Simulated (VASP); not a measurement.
# BN, excitons by G0W0 and the Bethe-Salpeter equation: which settings are enough?

BN, P6_3/mmc (no. 194), 4 atoms in the cell. PBE, G0W0 and BSE; PAW potentials N_GW, B_GW (PBE set). VASP 6.6.1.

Wanted: first bright excitation within 0.05 eV; spectrum broadened by 0.3 eV (imaginary part of ε) within 12 %.

GW step before the BSE: G0W0.

POSCAR:
```
BN
1.0
    2.4982400000      0.0000000000      0.0000000000
   -1.2491200000      2.1635393048      0.0000000000
    0.0000000000      0.0000000000      6.6357000000
N B
2 2
Direct
    0.6666666667      0.3333333333      0.2500000000
    0.3333333333      0.6666666667      0.7500000000
    0.6666666667      0.3333333333      0.7500000000
    0.3333333333      0.6666666667      0.2500000000
```

The series start from Conduction bands in the pairs: 8; Valence bands in the pairs: 3; Largest pair energy, which also ends the spectrum (eV): 25; Grid for exchange-like terms: Normal; Cutoff of the response function (eV): 120; Bands in all (NBANDS): 128; Frequency points: 48; k mesh: 4 × 4 × 1. Each series keeps the choices made before it, and each single choice may use up half of a tolerance. Times cover all steps of a run.

## Conduction bands in the pairs

| Conduction bands in the pairs | First bright excitation (eV) | Spectrum broadened by 0.3 eV (imaginary part of ε), largest deviation against the largest value | Time (s) |
|---|---|---|---|
| 2 | 5.950 | 79 % | 10 |
| 4 | 5.940 | 52 % | 11 |
| 8 | 5.939 | 5.1 % | 11 |
| 16 (reference) | 5.936 | 0 % | 12 |

## Valence bands in the pairs

| Valence bands in the pairs | First bright excitation (eV) | Spectrum broadened by 0.3 eV (imaginary part of ε), largest deviation against the largest value | Time (s) |
|---|---|---|---|
| 1 | 6.391 | 98 % | 11 |
| 2 | 5.940 | 93 % | 10 |
| 3 | 5.939 | 50 % | 11 |
| 4 | 5.934 | 16 % | 11 |
| 6 (reference) | 5.932 | 0 % | 11 |

## Largest pair energy, which also ends the spectrum (eV)

| Largest pair energy, which also ends the spectrum (eV) | First bright excitation (eV) | Spectrum broadened by 0.3 eV (imaginary part of ε), largest deviation against the largest value | Time (s) |
|---|---|---|---|
| 9 | 6.000 | 100 % | 11 |
| 13 | 5.950 | 100 % | 11 |
| 18 | 5.935 | 16 % | 11 |
| 25 (reference) | 5.932 | 0 % | 11 |

## Grid for exchange-like terms

| Grid for exchange-like terms | First bright excitation (eV) | Spectrum broadened by 0.3 eV (imaginary part of ε), largest deviation against the largest value | Time (s) |
|---|---|---|---|
| Normal | 5.932 | 0 % | 11 |
| Fast | 5.933 | 0.11 % | 11 |

## Cutoff of the response function (eV)

| Cutoff of the response function (eV) | First bright excitation (eV) | Spectrum broadened by 0.3 eV (imaginary part of ε), largest deviation against the largest value | Time (s) |
|---|---|---|---|
| 50 | 5.879 | 54 % | 11 |
| 80 | 5.888 | 54 % | 11 |
| 120 | 5.932 | 27 % | 11 |
| 160 (reference) | 5.969 | 0 % | 13 |

## Bands in all (NBANDS)

| Bands in all (NBANDS) | First bright excitation (eV) | Spectrum broadened by 0.3 eV (imaginary part of ε), largest deviation against the largest value | Time (s) |
|---|---|---|---|
| 56 | 5.921 | 9.9 % | 10 |
| 88 | 5.947 | 5.4 % | 12 |
| 128 | 5.969 | 2.4 % | 13 |
| 208 (reference) | 5.985 | 0 % | 15 |

## Frequency points

| Frequency points | First bright excitation (eV) | Spectrum broadened by 0.3 eV (imaginary part of ε), largest deviation against the largest value | Time (s) |
|---|---|---|---|
| 24 | 6.402 | 75 % | 50 |
| 48 | 5.969 | 1.7 % | 13 |
| 72 (reference) | 5.959 | 0 % | 14 |

## k mesh

| k mesh | First bright excitation (eV) | Spectrum broadened by 0.3 eV (imaginary part of ε), largest deviation against the largest value | Time (s) |
|---|---|---|---|
| 3 × 3 × 1 | 4.909 | 82 % | 8.9 |
| 4 × 4 × 1 | 5.969 | 84 % | 13 |
| 5 × 5 × 2 | 5.310 | 51 % | 50 |
| 6 × 6 × 2 | 5.293 | 27 % | 74 |
| 7 × 7 × 3 | 5.531 | 19 % | 257 |
| 8 × 8 × 3 (reference) | 5.430 | 0 % | 652 |

## Question

The rows run from the loosest to the tightest (no order: grid for exchange-like terms). For each series: choose the loosest value from which every tighter one stays within half of the tolerance; where there is no order, keep the first row unless others stay within half of the tolerance and take at least 30 % less time, and then take the fastest.

## Answer

- Conduction bands in the pairs: 8
- Valence bands in the pairs: 6, the tightest run, since the next looser one is off by more than half of the tolerance (convergence isn't shown beyond it)
- Largest pair energy, which also ends the spectrum (eV): 25, the tightest run, since the next looser one is off by more than half of the tolerance (convergence isn't shown beyond it)
- Grid for exchange-like terms: Normal
- Cutoff of the response function (eV): 160, the tightest run, since the next looser one is off by more than half of the tolerance (convergence isn't shown beyond it)
- Bands in all (NBANDS): 128
- Frequency points: 48
- k mesh: 8 × 8 × 3, the tightest run, since the next looser one is off by more than half of the tolerance (convergence isn't shown beyond it)

## All choices together

| Input | First bright excitation (eV) | Spectrum broadened by 0.3 eV (imaginary part of ε), largest deviation against the largest value | Time (s) |
|---|---|---|---|
| coarsest mesh, default bands (naive) | 4.864 | 84 % | 9.1 |
| chosen settings | 5.430 | 8.4 % | 652 |
| reference settings throughout | 5.441 | 0 % | 1292 |

The chosen settings stay within the tolerance of the reference run, but the reference itself isn't shown to be converged in: Valence bands in the pairs, Largest pair energy, which also ends the spectrum (eV), Cutoff of the response function (eV), k mesh.

## The input

INCAR.step1:
```
PREC = Accurate ; ENCUT = 420
ISMEAR = 0 ; SIGMA = 0.02
EDIFF = 1E-8 ; LASPH = T
KPAR = 4 ; LWAVE = T
LCHARG = F
```

INCAR.step2, as INCAR.step1 but for:
```
- EDIFF = 1E-8
+ EDIFF = 1E-7
+ ALGO = Exact
+ NELM = 1
+ LOPTICS = T
+ ISTART = 1
+ NBANDS = 128
+ NEDOS = 2000
```

INCAR.step3:
```
PREC = Accurate ; ENCUT = 420
ISMEAR = 0 ; SIGMA = 0.02
LASPH = T ; KPAR = 4
LWAVE = T ; LCHARG = F
ALGO = EVGW0 ; NELMGW = 1
ISTART = 1 ; NBANDS = 128
ENCUTGW = 160 ; NOMEGA = 48
NBANDSGW = 32 ; PRECFOCK = Fast
```

INCAR.step4:
```
PREC = Accurate ; ENCUT = 420
ISMEAR = 0 ; SIGMA = 0.02
LASPH = T ; KPAR = 4
LWAVE = F ; LCHARG = F
ALGO = BSE ; NBANDS = 128
NBANDSO = 6 ; NBANDSV = 8
IBSE = 2 ; NBSEEIG = 4
ENCUTGW = 160 ; PRECFOCK = Normal
ANTIRES = 0 ; OMEGAMAX = 25
CSHIFT = 0.15 ; NOMEGA = 1000
ISTART = 1
```

KPOINTS:
```
Automatic mesh
0
Gamma
  8 8 3
  0 0 0
```

Commands (each step's output is kept before the next begins):
```
cat potpaw_PBE.64/N_GW/POTCAR potpaw_PBE.64/B_GW/POTCAR > POTCAR
cp INCAR.step1 INCAR
mpirun -np 4 vasp_std > vasp.out
cp INCAR.step2 INCAR
mpirun -np 4 vasp_std > vasp.out
cp INCAR.step3 INCAR
mpirun -np 4 vasp_std > vasp.out
cp INCAR.step4 INCAR
mpirun -np 4 vasp_std > vasp.out
```

Limits: The 8×8×3 mesh is coarse for a spectrum: peaks stand apart that a denser mesh merges; bands, mesh and cutoff of the G0W0 step are small, so absolute energies aren't converged; the pairs hold 6 valence and 8 conduction bands, and what lies beyond is missing from ε; ε and the spectrum are means over the tensor's diagonal, which can differ by direction here.

The chosen input took VASP 6.6.1 652 s on 4 cores (Intel Xeon 6975P-C (Granite Rapids)), a shared host.

## An input that fails: no orbital derivatives

VASP's message: WAVEDER is missing or contains insufficient number of bands for this calculation, which will result in incorrect transitions and dielectric function. You should redo the groundstate calculation with LOPTICS = .TRUE. If you wish to proceed anyway, you can set IDIOT = ….

Changes against the starting input:
```
(step 2)
- LOPTICS = True
```
